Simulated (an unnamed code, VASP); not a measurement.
# NaH in two plane-wave programs, part 2 of 2

Aim: how closely do two programs agree when they are given the same cell, functional and k mesh?

VASP 6.6.1 and the unnamed code.

So far: Starting point; VASP: zone-centre phonons, PBEsol.

## (3) the unnamed code: zone-centre phonons, PBEsol

Level of this step: the unnamed code beside VASP: Kohn-Sham DFT, plane waves, PBEsol (unnamed code).

The unnamed code runs on its default PAW (the set named soft_2) files.

The same cell, functional and mesh now go to the unnamed code, which takes its cutoff from its data sets.

File input.yaml:

```yaml
crystal:
  lattice:
    - [0.0, 2.3709225654, 2.3709225654]
    - [2.3709225654, 0.0, 2.3709225654]
    - [2.3709225654, 2.3709225654, 0.0]
  atoms:
    - { symbol: Na, position: [0.0, 0.0, 0.0] }
    - { symbol: H, position: [0.5, 0.5, 0.5] }
hamiltonian:
  xc: pbesol
  pseudopotentials: { kind: paw }
kpoints:
  mp_grid: { grid: [16, 16, 16] }
scf:
  occupations: { method: fixed }
phonons:
  method: dfpt
  qpoints: [[0, 0, 0]]
  dielectric: true
  rigid_motions: translations
```

The run is started by

```console
dft run input.yaml --threads 4 --pin off --max-ram 9216MiB --backend cpu --events-out ev --progress --plain --runs-dir out
```

Numbers of over 12 decimals in the logs are rounded to 6 here.

Log:

```text
Engine: dft, x86_64-unknown-linux-gnu
Pseudopotentials: kind: paw
Pseudopotential: Na, paw, valence charge 9, recommended cutoff 420 eV (normal), Na.paw
Pseudopotential: H, paw, valence charge 1, recommended cutoff 420 eV (normal), H.paw
Functional definition: PBEsol
  exchange = pbesol_x
  correlation = pbesol_c
Crystal: 2 atoms, lattice volume = 26.655 Å³
Basis set: ecut = 420 eV, 531 PW (Γ), exchange–correlation on 48×48×48 points (8 copies of the dense FFT grid, shifted against one another)
Bands: 9, of which v1, the nominal top of the filled ones, is band 5 counted from 1 (4 counted from 0)
Symmetry: 48 space group operations
k-points: 349 of 4096 (irreducible under 8 space group operations, time reversal used)
Non-local potential: Na, projectors of the file, l = 0: 3, l = 1: 2, l = 2: 1
Non-local potential: H, projectors of the file, l = 0: 2, l = 1: 1
PAW form: soft (Blöchl's): semilocal exchange-correlation on the pseudo side does not see the compensation charge
PAW frozen core: Na, regenerated for the run's functional, and the local potential with it (the file was generated under x = pbe(κ = 0.804, μ = 0.219515), c = pbe(β = 0.066725))
PAW one-centre angular grid: Na, 110 points (default); XC on 64 Gauss nodes
PAW one-centre angular grid: H, 110 points (default); XC on 64 Gauss nodes
Initial density: superposition of atomic densities (neutral atoms: chi_scale 0, normalization atom), corrected by the library's trained network
Initial wavefunctions: pseudopotential atomic-orbital guess
Functional: x = pbesol(κ = 0.804, μ = 0.123457), c = pbesol(β = 0.046)
SCF iter   1: F=—  HF=-1491.912628 eV  |F-HF|=—  |Δ(HF+E_count)|=         —  Δρ=6.75e-3  dr2=1.03e-2  ethr=1.77e-3  ⟨swp⟩=4.4  Hψ=17528  notcnv=0  defer=665
preconditioner: auto → none  [insulator: Δε(μ)=3.558 eV  Ē_g=11.297 eV  n_scr=8 (ndim 8)  ℏωp=10.2 eV  f_vac=0.000  ε∞_Penn≈1.8]
SCF iter   2: F=—  HF=-1491.908807 eV  |F-HF|=—  |Δ(HF+E_count)|=   3.82e-3  Δρ=1.97e-3  dr2=9.43e-4  ethr=1.03e-4  ⟨swp⟩=1.7  Hψ=6256  notcnv=0  defer=599
SCF iter   3: F=—  HF=-1491.908522 eV  |F-HF|=—  |Δ(HF+E_count)|=   2.86e-4  Δρ=9.21e-5  dr2=1.17e-6  ethr=9.43e-6  ⟨swp⟩=2.0  Hψ=4151  notcnv=0  defer=696
SCF iter   4: F=—  HF=-1491.908522 eV  |F-HF|=—  |Δ(HF+E_count)|=   7.92e-8  Δρ=3.23e-5  dr2=1.43e-7  ethr=1.17e-8  ⟨swp⟩=2.6  Hψ=4302  notcnv=0  defer=320
SCF iter   5: F=—  HF=-1491.908522 eV  |F-HF|=—  |Δ(HF+E_count)|=   3.22e-7  Δρ=5.00e-6  dr2=6.01e-9  ethr=1.43e-9  ⟨swp⟩=3.0  Hψ=4886  notcnv=0  defer=322
SCF iter   6: F=-1491.908522 eV  HF=-1491.908522 eV  |F-HF|=1.71e-11  |Δ(HF+E_count)|=   1.38e-9  Δρ=3.90e-7  dr2=1.48e-11  ethr=1.00e-12  ⟨swp⟩=5.9  Hψ=19902  notcnv=0
SCF 1 converged in 6 iterations: F = -1491.908522 eV  dr2 = 1.48e-11
  greatest PAW one-centre occupation: 0.999 electrons in one spin orbital (limit 2), on the Na atom at site 0 (counted from 0), in its partial waves of l = 0
DFPT response loops at Γ: preconditioner auto → none (the input reference at scf.mixing.eps_inf says where Resta's filter doesn't serve); β = 0.50; Broyden in place of MSR1
SCF converged after 6 iterations
Free energy (F): -1491.908522 eV
Harris-Foulkes:  -1491.908522 eV  (|F-HF|=1.71e-11)
Internal energy: -1491.908522 eV  (E = F + TS)
E sigma→0 (E₀):  -1491.908522 eV
Fermi energy:    1.144344 eV
--- Per-component energies (eV) ---
  E_band       = -222.471904
  E_kinetic    = 134.100351
  E_local      = -1310.053107  (includes V_loc(G=0)·N_el)
  E_nonlocal   = 117.331888
  E_hartree    = 468.388713
  E_xc         = -47.319644
  E_vxc        = -61.288647  (∫ρ·V_xc dr)
  E_paw        = -253.787512  (= ΣΔE_a)
  E_vpaw       = -39.339098  (= ΣTr[D̂ρ^β])
  E_aug_tail   = -0.000782  (compensation charges beyond the density's cutoff)
  E_ewald      = -600.623123
  E_core_change = 0.054694  (= ΣΔE_core)
  E_smearing   = -0.000000  (= −TS)
  E_closure    = 0.000000  (closes the sum)
  Σ components = -1491.908522   (vs F -1491.908522, Δ=0.00e0)
--- Band table (eV; the first three rows and the last of 349) ---
  k-point 0: bands = ["-48.7318", "-20.7698", "-20.7698", "-20.7698", "-2.7324", "12.0736", "16.9398", "16.9398", "16.9398"]
  k-point 1: bands = ["-48.7314", "-20.7743", "-20.7703", "-20.7703", "-2.6610", "11.8286", "15.6568", "16.6550", "16.6550"]
  k-point 2: bands = ["-48.7304", "-20.7872", "-20.7718", "-20.7718", "-2.4493", "11.0765", "14.3130", "16.1827", "16.1827"]
  k-point 348: bands = ["-48.7198", "-20.8413", "-20.8413", "-20.8117", "1.1443", "7.0923", "7.0923", "9.7130", "18.0927"]
--- Phonons (Γ-DFPT): 2 representative perturbations + reference, on 349 of 4096 k-points (Σ response iterations 6) ---
  k mesh reduced under 8 symmetry operations, with k and −k counted as one. Each operation leaves every solved perturbation unchanged. A smaller set is not considered because the run solves the response to a homogeneous field
  ASR residual: 2.215e-4 → 0.000e0 eV/Å²; symmetrization residual: 1.955e-7 eV/Å²
  ASR residual per site (eV/Å²): 1.79e-4 2.22e-4
  Γ frequencies (cm⁻¹): 0.00 0.00 0.00 550.31 550.31 550.31
  ε∞ (high-frequency dielectric tensor):
        3.254944    -0.000000    -0.000000
        0.000000     3.254944     0.000000
        0.000000     0.000000     3.254944
  ε⁰ (static dielectric tensor: ions relaxed, cell fixed):
        8.955160    -0.000000    -0.000000
        0.000000     8.955160     0.000000
        0.000000     0.000000     8.955160
  ε⁰ − ε∞ (ionic part):
        5.700216    -0.000000    -0.000000
       -0.000000     5.700216     0.000000
       -0.000000     0.000000     5.700216
  softest optical mode at Γ: 550.31 cm⁻¹; the repairs (sum rule, projections) moved no ω² at Γ by more than (7.75 cm⁻¹)²
  Born effective charges Z* (e; rows j = field, columns β = displacement):
    site 0:
         0.95027   -0.00000    0.00000
         0.00000    0.95027    0.00000
         0.00000    0.00000    0.95027
    site 1:
        -0.95027    0.00000    0.00000
        -0.00000   -0.95027   -0.00000
         0.00000   -0.00000   -0.95027
  Z* charge neutrality: 1.969e-5 e pre-enforcement
  k-mesh period / interband length: 53.6 Å / 1.46 Å = 36.80 at k = (0.0000, 0.0000, -0.5000), direct gap 4.582 eV — 14 or more, which is no proof of convergence
  optical modes at Γ without the LO–TO term, one row a degenerate level:
      ω (cm⁻¹)  modes    IR ((D/Å)²/amu)
        550.31      3            64.7225
  optical modes at Γ + LO–TO along q̂ = [1.0000, 0.0000, 0.0000]:
      ω (cm⁻¹)  modes    IR ((D/Å)²/amu)
        550.31      2            43.1484
        912.80      1            21.5742
  optical modes at Γ + LO–TO along q̂ = [0.0000, 1.0000, 0.0000]:
      ω (cm⁻¹)  modes    IR ((D/Å)²/amu)
        550.31      2            43.1484
        912.80      1            21.5742
  optical modes at Γ + LO–TO along q̂ = [0.0000, 0.0000, 1.0000]:
      ω (cm⁻¹)  modes    IR ((D/Å)²/amu)
        550.31      2            43.1484
        912.80      1            21.5742
--- Phonons (arbitrary-q DFPT): 1 explicit q-point ---
  q = [0, 0, 0] (of the zone-centre solve; hermiticity 3.64e-7, symmetrization 1.38e-13): -0.00 0.00 0.00 550.31 550.31 550.31
  sum rule: each row above includes the acoustic sum rule's correction from the zone centre's row sums; it moved no ω² by more than (7.73 cm⁻¹)²
```

It took 4.2 s on 4 threads of Intel Xeon 6975P-C (Granite Rapids), shared host; peak memory 0.53 GiB.

Reading the cycles: dr2 is the Hartree energy of the density residual (eV), the measure of convergence; HF is the Harris–Foulkes estimate of the energy, which meets the free energy F at convergence.

## (4) Comparison

Known differences besides the PAW data sets themselves: the data sets hold 10 valence electrons in the unnamed code (default PAW (the set named soft_2) files) and 8 in VASP; the cutoff is 420 eV in the unnamed code and 500 eV in VASP; the unnamed code makes its cores anew for this functional, VASP keeps those of its PBE data sets; VASP leaves aspherical gradient terms in its spheres out (LASPH is not set), the unnamed code keeps them. Total energies have different zeros and are not compared.

Compared:

| quantity | unnamed code | VASP | difference |
| --- | --- | --- | --- |
| ε∞ xx | 3.25 | 3.25 | +0.18 % |
| ε∞ yy | 3.25 | 3.25 | +0.18 % |
| ε∞ zz | 3.25 | 3.25 | +0.18 % |
| Born charge of Na1 (mean of the diagonal) (e) | 0.95 | 0.95 | 0.00 |
| Born charge of H2 (mean of the diagonal) (e) | -0.95 | -0.95 | 0.00 |
| mode 4 to 6 (cm⁻¹) | 550.3 | 556.7 | -1.15 % |

## (5) VASP: relaxation of cell and atoms, r2SCAN

The relaxed volume is the usual yardstick between codes: its relative difference is about their pressure difference at one cell divided by the bulk modulus. The cell compared in this pair holds 27.23 Å³, against 26.66 Å³ for the pair before.

File INCAR:

```
SYSTEM = NaH
PREC = Accurate
ENCUT = 500
EDIFF = 1E-07
NELM = 100
ISMEAR = 0
SIGMA = 0.03
LREAL = .FALSE.
ALGO = Normal
METAGGA = R2SCAN
LASPH = .TRUE.
NBANDS = 10
LORBIT = 11
LWAVE = .FALSE.
LCHARG = .FALSE.
KPAR = 4
IBRION = 2
NSW = 50
ISIF = 3
EDIFFG = -0.002
```

File POSCAR:

```
NaH
1.0
    0.0000000000      2.3877662415      2.3877662415
    2.3877662415      0.0000000000      2.3877662415
    2.3877662415      2.3877662415      0.0000000000
Na H
1 1
Direct
    0.0000000000      0.0000000000      0.0000000000
    0.5000000000      0.5000000000      0.5000000000
```

File KPOINTS:

```
Automatic mesh
0
Gamma
8 8 8
0 0 0
```

Potentials, in the order of the species: Na_pv and H (PBE family, release 64).

The run is started by

```console
mpirun -np 4 vasp_std
```

Log:

```text
[banner, memory and clock lines left out]
running    4 mpi-ranks, on    1 nodes
[...]
[... a notice as in an earlier step ...]

 LDA part: xc-table for (None), standard interpolation
 POSCAR, INCAR and KPOINTS ok, starting setup
[...]
entering main loop
       N       E                     dE             d eps       ncg     rms          rms(c)
DAV:   1     0.290908240449E+02    0.29091E+02   -0.48432E+03   580   0.837E+02
DAV:   2    -0.732751465879E+01   -0.36418E+02   -0.36075E+02   604   0.193E+02
DAV:   3    -0.840003462515E+01   -0.10725E+01   -0.10710E+01   708   0.336E+01
DAV:   4    -0.840791418340E+01   -0.78796E-02   -0.78785E-02   664   0.276E+00
[...]
DAV:  14    -0.760257951981E+01   -0.41140E-06   -0.57668E-09   330   0.716E-04    0.110E-04
DAV:  15    -0.760257935797E+01    0.16184E-06   -0.15336E-09   322   0.507E-04    0.915E-06
DAV:  16    -0.760257938452E+01   -0.26552E-07   -0.52956E-11   314   0.845E-05
   1 F= -.76025794E+01 E0= -.76025794E+01  d E =-.760258E+01
[...]
reached required accuracy - stopping structural energy minimisation
```

OUTCAR, selected parts (step 5):

```text
  Total       -0.0025073     -0.0025073     -0.0025073      0.0000000      0.0000000      0.0000000
  in kB       -0.1475429     -0.1475429     -0.1475429      0.0000000      0.0000000      0.0000000
  external PRESSURE =      -0.1475429 kB  Pullay stress =       0.0000000 kB

 POSITION                                       TOTAL-FORCE (eV/Angst)
 -----------------------------------------------------------------------------------
      0.00000      0.00000      0.00000         0.000000      0.000000      0.000000
      2.38777      2.38777      2.38777        -0.000000      0.000000     -0.000000
 -----------------------------------------------------------------------------------
    total drift:                               -0.000000     -0.000000     -0.000000

  FREE ENERGIE OF THE ION-ELECTRON SYSTEM (eV)
  ---------------------------------------------------
  free  energy   TOTEN  =        -7.6025793845 eV

  energy  without entropy=       -7.6025793845  energy(sigma->0) =       -7.60257938

 reached required accuracy - stopping structural energy minimisation

[... 3 further parts left out ...]
[key lines of the parts left out:]
E-fermi :  -1.1282
```

## (6) the unnamed code: relaxation of cell and atoms, r2SCAN

The same cell, functional, mesh and smearing now go to the unnamed code, which takes its cutoff from its data sets.

File input.yaml:

```yaml
crystal:
  lattice:
    - [0.0, 2.3877662415, 2.3877662415]
    - [2.3877662415, 0.0, 2.3877662415]
    - [2.3877662415, 2.3877662415, 0.0]
  atoms:
    - { symbol: Na, position: [0.0, 0.0, 0.0] }
    - { symbol: H, position: [0.5, 0.5, 0.5] }
hamiltonian:
  xc: r2scan
  pseudopotentials: { kind: paw }
kpoints:
  mp_grid: { grid: [8, 8, 8] }
scf:
  occupations: { method: gaussian, width: 0.03 }
relax:
  f_tol: 0.01
  max_steps: 60
  cell: { stress_tol: 0.05 }
output:
  forces: true
  stress: true
```

The run is started by

```console
dft run input.yaml --threads 4 --pin off --max-ram 9216MiB --backend cpu --events-out ev --progress --plain --runs-dir out
```

Log:

```text
[...]
Crystal: 2 atoms, lattice volume = 27.227 Å³
Basis set: ecut = 500 eV, 701 PW (Γ), exchange–correlation on 100×100×100 points (64 copies of the dense FFT grid, shifted against one another)
Bands: 9, of which v1, the nominal top of the filled ones, is band 5 counted from 1 (4 counted from 0)
Symmetry: 48 space group operations
[...]
k-points: 29 of 512
[...]
P = ⅓ Tr σ = 0.0286 GPa (0.286 kbar)
--- Relaxed structure (2 steps of the walk, 2 accepted, 1 SCFs on fresh bases) ---
  F+E_penalty+E_count = -1505.13630062 eV   max|allowed force component| = 4.227e-31 eV/Å   (the final SCF, on the basis selected at the relaxed cell)
  cell:  # Å, volume = 27.5275 Å³
    - [0, 2.396508, 2.396508]
    - [2.396508, 0, 2.396508]
    - [2.396508, 2.396508, 0]
  atoms:
    - { symbol: Na, position: [0, 0, 0] }
    - { symbol: H, position: [0.5, 0.5, 0.5] }
[key lines of the parts left out:]
SCF converged after 4 iterations
Free energy (F): -1505.136301 eV
Fermi energy:    2.828874 eV
```

The job ended after 0.72 s (4 threads; peak memory 0.4 GiB; 2.1 s of CPU time).

## (7) Differences

What differs besides the data sets and the points named for the pairs above, as far as they apply: VASP keeps PBE cores, the unnamed code makes them for the functional; both relaxations stop at a tolerance, which leaves soft axes loose, and VASP keeps its plane-wave basis; the unnamed code adds a Pulay correction to the stress that steers its cell, VASP none. Total energies have different zeros and are not compared.

Both answers:

| quantity | unnamed code | VASP | difference |
| --- | --- | --- | --- |
| volume (Å³) | 27.53 | 27.23 | +1.10 % |
| edge a after relaxation, in the typed setting (Å) | 3.389 | 3.377 | +0.37 % |

The walks stopped with 0.03 GPa left in the unnamed code and -0.01 GPa in VASP; each walk ends within a tolerance, so the volume difference is uncertain by about these residues over the bulk modulus, most in soft cells.

## (8) Summary of results

| Quantity | Value |
| --- | --- |
| difference in mode 4 to 6 (zone-centre phonons, PBEsol) | -1.1 % |
| difference in volume (relaxation of cell and atoms, r2SCAN) | 1.1 % |

In words: The difference in volume is 1.1 % (relaxation of cell and atoms, r2SCAN), within the 1.2 % picked in this series as the mark of a large difference, as far as the stopping tolerances let one tell. Differences of this kind measure data sets and numerical settings, not the functional's error against experiment.

[Lines on the potential files, build, host, timing and source positions are cut from VASP's logs without a mark.]

[Logs are printed without paths, hosts, clocks, repeated set-up lines and the standing remarks that a program may print on its own settings, such as how far it seeks lower states.]

[Hosts, paths, dates, database ids (printed as entryN), source tags and the programs' standing remarks are cut or masked in the printed files.]
